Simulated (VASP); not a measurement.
# CuPd (P4/mmm) in VASP: a series of runs

CuPd is run at these levels: PBEsol; tasks: single point.

Everything below comes from runs of VASP 6.6.1. Logs are shortened: lines on timing, memory, paths and dates and some standing lists are left out, and cuts for length are marked.

### 1 The cell of the first run

It takes space group P4/mmm (No. 123, tetragonal). The conventional cell has a = 2.958 Å, b = 2.958 Å, c = 2.988 Å, α = 90.00°, β = 90.00°, γ = 90.00°. Within 3.4 Å of Cu (site symmetry 4/mmm) lie 8 Pd at 2.57 Å and 6 Cu at 2.96 to 2.99 Å. Pd (site symmetry 4/mmm) has 8 Cu at 2.57 Å and 6 Pd at 2.96 to 2.99 Å within 3.4 Å.

### 2 Single point, PBEsol (strain -0.0100 x Voigt [1, 1, 0, 0, 0, 0])

The input, INCAR:

```
SYSTEM = CuPd
PREC = Accurate
ENCUT = 520
EDIFF = 1E-6
ISMEAR = 0
SIGMA = 0.15
LREAL = .False.
LASPH = .True.
NELM = 80
ALGO = Fast
ISIF = 2
LWAVE = .False.
LCHARG = .True.
GGA = PS
LELF = .True.
LVHAR = .True.
NBANDS = 18
```

The input, KPOINTS:

```
regular mesh
0
Gamma
  16 16 16
  0 0 0
```

The input, POSCAR:

```
CuPd
1.0
    2.9581200000      0.0000000000      0.0000000000
    0.0000000000      2.9581200000      0.0000000000
    0.0000000000      0.0000000000      2.9880000000
Cu Pd
1 1
Direct
    0.0000000000      0.0000000000      0.0000000000
    0.5000000000      0.5000000000      0.5000000000
```

Potentials or basis: VASP PAW PBE potentials, release 64 (Cu, Pd).

The run is started by

```sh
cat potpaw_PBE.64/Cu/POTCAR potpaw_PBE.64/Pd/POTCAR > POTCAR
mpirun -np 1 vasp_std > vasp.out
```

OUTCAR:

```text
SYSTEM = CuPd
   PREC = Accurate
   ENCUT = 520
   EDIFF = 1E-6
   ISMEAR = 0
   LREAL = .False.
   LASPH = .True.
   NELM = 80
   ISIF = 2
   GGA = PS

 ion  position               nearest neighbor table
   1  0.000  0.000  0.000-   2 2.57   2 2.57   2 2.57   2 2.57   2 2.57   2 2.57   2 2.57   2 2.57

   2  0.500  0.500  0.500-   1 2.57   1 2.57   1 2.57   1 2.57   1 2.57   1 2.57   1 2.57   1 2.57

  LATTYP: Found a simple tetragonal cell.
 ALAT       =     2.9581200000
 C/A-ratio  =     1.0101010101

  Lattice vectors:

 A1 = (   2.9581200000,   0.0000000000,   0.0000000000)
 A2 = (   0.0000000000,   2.9581200000,   0.0000000000)
 A3 = (   0.0000000000,   0.0000000000,   2.9880000000)

Analysis of symmetry for initial positions (statically):
=====================================================================
 Subroutine PRICEL returns:
 Original cell was already a primitive cell.

 Routine SETGRP: Setting up the symmetry group for a
 simple tetragonal supercell.

 Subroutine GETGRP returns: Found 16 space group operations
 (whereof 16 operations were pure point group operations)
 out of a pool of 16 trial point group operations.

The static configuration has the point symmetry D_4h.

Analysis of symmetry for dynamics (positions and initial velocities):
=====================================================================
 Subroutine PRICEL returns:
 Original cell was already a primitive cell.

 Routine SETGRP: Setting up the symmetry group for a
 simple tetragonal supercell.

 Subroutine GETGRP returns: Found 16 space group operations
 (whereof 16 operations were pure point group operations)
 out of a pool of 16 trial point group operations.

The dynamic configuration has the point symmetry D_4h.

 Subroutine INISYM returns: Found 16 space group operations
 (whereof 16 operations are pure point group operations),
 and found     1 'primitive' translations

----------------------------------------------------------------------------------------

                                     Primitive cell

  volume of cell :      26.1464

  direct lattice vectors                    reciprocal lattice vectors
     2.958120000  0.000000000  0.000000000     0.338052547  0.000000000  0.000000000
     0.000000000  2.958120000  0.000000000     0.000000000  0.338052547  0.000000000
     0.000000000  0.000000000  2.988000000     0.000000000  0.000000000  0.334672021

  length of vectors
     2.958120000  2.958120000  2.988000000     0.338052547  0.338052547  0.334672021

  position of ions in fractional coordinates (direct lattice)
     0.000000000  0.000000000  0.000000000
     0.500000000  0.500000000  0.500000000

  ion indices of the primitive-cell ions
   primitive index   ion index
                 1           1
                 2           2

----------------------------------------------------------------------------------------

 KPOINTS: regular mesh

Automatic generation of k-mesh.
 Grid dimensions read from file:
 generate k-points for:   16   16   16

 Generating k-lattice:

  Cartesian coordinates                     Fractional coordinates (reciprocal lattice)
     0.021128284  0.000000000  0.000000000     0.062500000  0.000000000  0.000000000
     0.000000000  0.021128284  0.000000000     0.000000000  0.062500000  0.000000000
     0.000000000  0.000000000  0.020917001     0.000000000  0.000000000  0.062500000

  Length of vectors
     0.021128284  0.021128284  0.020917001

  Shift w.r.t. Gamma in fractional coordinates (k-lattice)
     0.000000000  0.000000000  0.000000000

 Subroutine IBZKPT returns following result:
 ===========================================

 Found    405 irreducible k-points:

 Following reciprocal coordinates:
            Coordinates               Weight
  0.000000  0.000000  0.000000      1.000000
  0.062500  0.000000  0.000000      4.000000
  0.125000  0.000000  0.000000      4.000000
  0.187500  0.000000  0.000000      4.000000
  0.250000  0.000000  0.000000      4.000000
  0.312500  0.000000  0.000000      4.000000
[... 16 lines left out ...]
  0.437500  0.125000  0.000000      8.000000
  0.500000  0.125000  0.000000      4.000000
 [... further k-points ...]
   k-points           NKPTS =    405   k-points in BZ     NKDIM =    405   number of bands    NBANDS=     18
   number of dos      NEDOS =    301   number of ions     NIONS =      2
   total plane-waves  NPLWV =  13824
   dimension x,y,z NGX =    24 NGY =   24 NGZ =   24
   dimension x,y,z NGXF=    48 NGYF=   48 NGZF=   48
   ions per type =               1   1
   NGX,Y,Z   is equivalent  to a cutoff of  13.49, 13.49, 13.35 a.u.
   NGXF,Y,Z  is equivalent  to a cutoff of  26.98, 26.98, 26.71 a.u.
 SYSTEM =  CuPd
   PREC   = accura    normal or accurate (medium, high low for compatibility)
   ISTART =      0    job   : 0-new  1-cont  2-samecut
   ICHARG =      2    charge: 1-file 2-atom 10-const
   ISPIN  =      1    spin polarized calculation?
   LNONCOLLINEAR =      F non collinear calculations
   LSORBIT =      F    spin-orbit coupling
   LASPH  =      T    aspherical Exc in radial PAW
   ENCUT  =  520.0 eV  38.22 Ry    6.18 a.u.   5.50  5.50  5.56*2*pi/ulx,y,z
   NELM   =     80;   NELMIN=  2; NELMDL= -5     # of ELM steps
   EDIFF  = 0.1E-05   stopping-criterion for ELM
   LREAL  =      F    real-space projection
   EDIFFG = 0.1E-04   stopping-criterion for IOM
   NSW    =      0    number of steps for IOM
   IBRION =     -1    ionic relax: 0-MD 1-quasi-New 2-CG
   NFREE  =      0    steps in history (QN), initial steepest desc. (CG)
   ISIF   =      2    stress and relaxation
   ISYM   =      2    0-nonsym 1-usesym 2-fastsym
   POTIM  = 0.5000    time-step for ionic-motion
   TEBEG  =    0.0;   TEEND  =   0.0 temperature during run
   PSTRESS=    0.0 pullay stress
   NELECT =      21.0000    total number of electrons
   NUPDOWN=      -1.0000    fix difference up-down
   EMIN   =  10.00;   EMAX   =-10.00  energy-range for DOS
   EFERMI =   0.00;   METHOD = LEGACY
   ISMEAR =     0;   SIGMA  =   0.15  broadening in eV -4-tet -1-fermi 0-gaus
   EFERMI_NEDOS =   21; number of points for ismear=-14 and -15
   IALGO  =     68    algorithm
   IMIX   =      4    mixing-type and parameters
     AMIX     =   0.40;   BMIX     =  1.00
     AMIX_MAG =   1.60;   BMIX_MAG =  1.00
  volume/ion in A,a.u.               =      13.07        88.22
  Fermi-wavevector in a.u.,A,eV,Ry     =   1.521752  2.875694 31.507407  2.315729
  Thomas-Fermi vector in A             =   2.630424
   LORBIT       =      0    0 simple, 1 ext, 2 COOP (PROOUT), +10 PAW based schemes
   GGA     = PS    functional components
   LHFCALC =     F    Hartree Fock is set to
   AEXX    =    0.0000 exact exchange contribution
   IVDW    =     0    specifies the selected vdW correction
   LEPSILON=     F    determine dielectric tensor
   LRPA    =     F    only Hartree local field effects (RPA)
 non-spin polarized calculation
 RMM-DIIS sequential band-by-band and
 Gauss-broadening in eV      SIGMA  =   0.15
  energy-cutoff  :      520.00
  volume of cell :       26.15
 maximum number of plane-waves:       739
 NGX is ok and might be reduce to    24
   NGX = 11   NGY = 11   NGZ = 11

 number of electron      21.0000021 magnetization

 Free energy of the ion-electron system (eV)
  ---------------------------------------------------
  ext. energy  EPLUGINS =         0.00000000
  ---------------------------------------------------
  free energy    TOTEN  =       -10.50129919 eV

  energy without entropy =      -10.48549937  energy(sigma->0) =      -10.49339928

 E-fermi :   8.4658     XC(G=0): -13.2504

 val. band max:        8.4585597098   @ k =   0.1875   0.0625   0.5000
 cond. band min:       8.4665076608   @ k =   0.4375   0.0000   0.5000
 fundamental gap:      0.0079479510
 Fermi energy:         8.4658097675

 k-point     1 :       0.0000    0.0000    0.0000
  band No.  band energies     occupation
      1       0.5158      2.00000
      2       3.8140      2.00000
      3       3.8210      2.00000
      4       5.9561      2.00000
      5       5.9561      2.00000
      6       6.0085      2.00000
[... 10 lines left out ...]
     17      25.7786      0.00000
     18      30.6166      0.00000

 k-point     2 :       0.0625    0.0000    0.0000
  band No.  band energies     occupation
      1       0.5929      2.00000
      2       3.8463      2.00000
      3       3.8601      2.00000
      4       5.9547      2.00000
      5       5.9765      2.00000
      6       6.0071      2.00000
[... 10 lines left out ...]
     17      26.1740      0.00000
     18      30.6425      0.00000

 k-point     3 :       0.1250    0.0000    0.0000
  band No.  band energies     occupation
      1       0.8212      2.00000
      2       3.9388      2.00000
      3       3.9745      2.00000
      4       5.9521      2.00000
      5       6.0046      2.00000
      6       6.0368      2.00000
[... 10 lines left out ...]
     17      27.5115      0.00000
     18      30.3268      0.00000

 k-point     4 :       0.1875    0.0000    0.0000
  band No.  band energies     occupation
      1       1.1911      2.00000
      2       4.0884      2.00000
      3       4.1455      2.00000
      4       5.9532      2.00000
      5       6.0061      2.00000
      6       6.1346      2.00000
[... 10 lines left out ...]
     17      29.4366      0.00000
     18      29.8505      0.00000

 k-point     5 :       0.2500    0.0000    0.0000
  band No.  band energies     occupation
      1       1.6850      2.00000
      2       4.2888      2.00000
      3       4.3406      2.00000
      4       5.9656      2.00000
      5       6.0188      2.00000
      6       6.2652      2.00000
[... 10 lines left out ...]
     17      29.5132      0.00000
     18      29.7096      0.00000

 k-point     6 :       0.3125    0.0000    0.0000
  band No.  band energies     occupation
      1       2.2740      2.00000
      2       4.5101      2.00000
      3       4.5319      2.00000
      4       5.9980      2.00000
      5       6.0517      2.00000
      6       6.4214      2.00000
[... 10 lines left out ...]
     17      28.5677      0.00000
     18      29.1519      0.00000

 k-point     7 :       0.3750    0.0000    0.0000
  band No.  band energies     occupation
      1       2.9100      2.00000
      2       4.5957      2.00000
      3       4.7962      2.00000
      4       6.0588      2.00000
      5       6.1136      2.00000
      6       6.3454      2.00000
[... 10 lines left out ...]
     17      27.2135      0.00000
     18      27.5221      0.00000

 k-point     8 :       0.4375    0.0000    0.0000
  band No.  band energies     occupation
      1       3.5058      2.00000
      2       4.5356      2.00000
      3       5.0469      2.00000
      4       6.0902      2.00000
      5       6.1516      2.00000
      6       6.2096      2.00000
[... 10 lines left out ...]
     17      25.8180      0.00000
     18      26.1195      0.00000
[... 229 lines left out ...]
     17      28.2984      0.00000
     18      29.9345      0.00000

 k-point    20 :       0.2500    0.1250    0.0000
  band No.  band energies     occupation
      1       1.9420      2.00000
      2       4.3456      2.00000
      3       4.5144      2.00000
      4       5.6998      2.00000
      5       5.9552      2.00000
      6       6.5821      2.00000
[... 10 lines left out ...]
     17      27.5817      0.00000
     18      29.4535      0.00000

 k-point    21 :       0.3125    0.1250    0.0000
  band No.  band energies     occupation
      1       2.4939      2.00000
      2       4.4935      2.00000
      3       4.7276      2.00000
      4       5.6921      2.00000
      5       5.9522      2.00000
      6       6.6208      2.00000
[... 10 lines left out ...]
     17      27.3240      0.00000
     18      28.7642      0.00000

 k-point    22 :       0.3750    0.1250    0.0000
  band No.  band energies     occupation
      1       3.0794      2.00000
      2       4.5466      2.00000
      3       4.9391      2.00000
      4       5.7195      2.00000
      5       5.9355      2.00000
      6       6.3823      2.00000
[... 10 lines left out ...]
     17      27.3825      0.00000
     18      27.3933      0.00000

 k-point    23 :       0.4375    0.1250    0.0000
  band No.  band energies     occupation
      1       3.6311      2.00000
      2       4.4306      2.00000
      3       5.1389      2.00000
      4       5.7808      2.00000
      5       5.8700      2.00000
      6       6.1698      2.00000
[... 10 lines left out ...]
     17      26.0051      0.00000
     18      27.5787      0.00000

 k-point    24 :       0.5000    0.1250    0.0000
  band No.  band energies     occupation
      1       3.9962      2.00000
      2       4.2189      2.00000
      3       5.2380      2.00000
      4       5.8145      2.00000
      5       5.8320      2.00000
      6       6.0661      2.00000
[... 10 lines left out ...]
     17      24.8626      0.00000
     18      27.7142      0.00000

 [... further k-points ...]
[... 5 lines left out ...]
  --------------------------------------------------------------------------------------
  -------------------------------------------------------------------------------------
  Total        0.0052707      0.0052707     -0.0457765      0.0000000     -0.0000000      0.0000000
  in kB        0.3229743      0.3229743     -2.8050533      0.0000000     -0.0000000      0.0000000
  external PRESSURE =      -0.7197016 kB  Pullay stress =       0.0000000 kB

 VOLUME and BASIS-vectors are now :
 -----------------------------------------------------------------------------
  energy-cutoff  :      520.00
  volume of cell :       26.15
      direct lattice vectors                 reciprocal lattice vectors
     2.958120000  0.000000000  0.000000000     0.338052547  0.000000000  0.000000000
     0.000000000  2.958120000  0.000000000     0.000000000  0.338052547  0.000000000
     0.000000000  0.000000000  2.988000000     0.000000000  0.000000000  0.334672021

 POSITION                                       TOTAL-FORCE (eV/Angst)
 -----------------------------------------------------------------------------------
      0.00000      0.00000      0.00000         0.000000      0.000000      0.000000
      1.47906      1.47906      1.49400         0.000000      0.000000      0.000000
 -----------------------------------------------------------------------------------
    total drift:                                0.000000      0.000000     -0.000000

  FREE ENERGIE OF THE ION-ELECTRON SYSTEM (eV)
  ---------------------------------------------------
  free  energy   TOTEN  =       -10.5012991912 eV

  energy  without entropy=      -10.4854993726  energy(sigma->0) =      -10.49339928
```

Run time: 2.8 min. Hardware: 1 thread of Intel Xeon Platinum 8259CL at 2.50GHz (Skylake/Cascade Lake), shared host; peak memory 0.31 GiB.

What came out:

```yaml
Free_energy: -10.5013 eV
Pressure: -0.1 GPa
Band_gap_on_the_k_mesh: zero (an odd number of electrons rules out a gap without spin polarisation)
```

Levels at points of the mesh, in eV from the Fermi level:
| k point | band 8 | band 9 | band 10 | band 11 | band 12 | band 13 | band 14 | band 15 |
| --- | --- | --- | --- | --- | --- | --- | --- | --- |
| (0.00, 0.00, 0.00) | -1.10 | -0.13 | -0.12 | -0.12 | 8.77 | 9.11 | 9.11 | 16.08 |
| (0.50, 0.00, 0.00) | -2.01 | -1.65 | -1.04 | -0.59 | 1.19 | 14.66 | 15.94 | 15.98 |
| (0.50, 0.50, 0.00) | -0.21 | 0.03 | 0.03 | 0.83 | 0.83 | 7.00 | 7.08 | 15.47 |
| (0.00, 0.00, 0.50) | -2.00 | -1.63 | -1.01 | -0.67 | 1.04 | 14.75 | 16.15 | 16.15 |
| (0.50, 0.00, 0.50) | -0.25 | 0.02 | 0.03 | 0.75 | 0.77 | 6.90 | 6.96 | 15.74 |
| (0.50, 0.50, 0.50) | -1.25 | -0.21 | -0.15 | 6.49 | 7.97 | 7.97 | 8.01 | 9.41 |

Caveat: the cell differs from its parent crystal (strain -0.0100 x Voigt [1, 1, 0, 0, 0, 0]); the PAW data sets were made with another functional, which shifts forces and pressure a little.

### 3 Single point, PBEsol (strain -0.0050 x Voigt [1, 1, 0, 0, 0, 0])

The input, INCAR:

```
SYSTEM = CuPd
PREC = Accurate
ENCUT = 520
EDIFF = 1E-7
ISMEAR = 0
SIGMA = 0.15
LREAL = .False.
LASPH = .True.
NELM = 100
ALGO = Fast
ISIF = 2
LWAVE = .False.
LCHARG = .False.
GGA = PS
NBANDS = 18
```

KPOINTS is that of step 2.

The input, POSCAR:

```
CuPd
1.0
    2.9730600000      0.0000000000      0.0000000000
    0.0000000000      2.9730600000      0.0000000000
    0.0000000000      0.0000000000      2.9880000000
Cu Pd
1 1
Direct
    0.0000000000      0.0000000000      0.0000000000
    0.5000000000      0.5000000000      0.5000000000
```

Potentials or basis: VASP PAW PBE potentials, release 64 (Cu, Pd).

The run is started by

```sh
cat potpaw_PBE.64/Cu/POTCAR potpaw_PBE.64/Pd/POTCAR > POTCAR
mpirun -np 1 vasp_std > vasp.out
```

It took 4.7 min on 1 thread of Intel Xeon Platinum 8259CL at 2.50GHz (Skylake/Cascade Lake), shared host; peak memory 0.31 GiB.

It converged, with:

```yaml
Free_energy: -10.4985 eV
Pressure: -2.7 GPa
Band_gap_on_the_k_mesh: zero (an odd number of electrons rules out a gap without spin polarisation)
```

Stress tensor (GPa, compression positive):
```
-2.66  0.00  0.00
 0.00 -2.66  0.00
 0.00  0.00 -2.81
```

Levels at points of the mesh, in eV from the Fermi level:
```csv
k point,band 7,band 8,band 9,band 10,band 11,band 12,band 13,band 14,band 15,band 16
"(0.00, 0.00, 0.00)",-1.13,-1.10,-0.13,-0.12,-0.12,8.84,9.01,9.01,16.03,16.13
"(0.50, 0.00, 0.00)",-2.00,-1.98,-1.62,-1.02,-0.60,1.15,14.63,15.93,15.94,16.07
"(0.50, 0.50, 0.00)",-1.01,-0.22,0.03,0.03,0.82,0.82,6.88,6.96,15.47,16.53
"(0.00, 0.00, 0.50)",-1.98,-1.98,-1.62,-1.01,-0.64,1.08,14.67,16.02,16.02,16.05
"(0.50, 0.00, 0.50)",-1.04,-0.24,0.02,0.03,0.78,0.79,6.83,6.90,15.61,16.62
"(0.50, 0.50, 0.50)",-1.25,-1.24,-0.19,-0.17,6.44,7.93,7.93,7.95,9.36,9.36
```

Caveat: the cell differs from its parent crystal (strain -0.0050 x Voigt [1, 1, 0, 0, 0, 0]); the PAW data sets were made with another functional, which shifts forces and pressure a little.

[end of part 1 of 2]
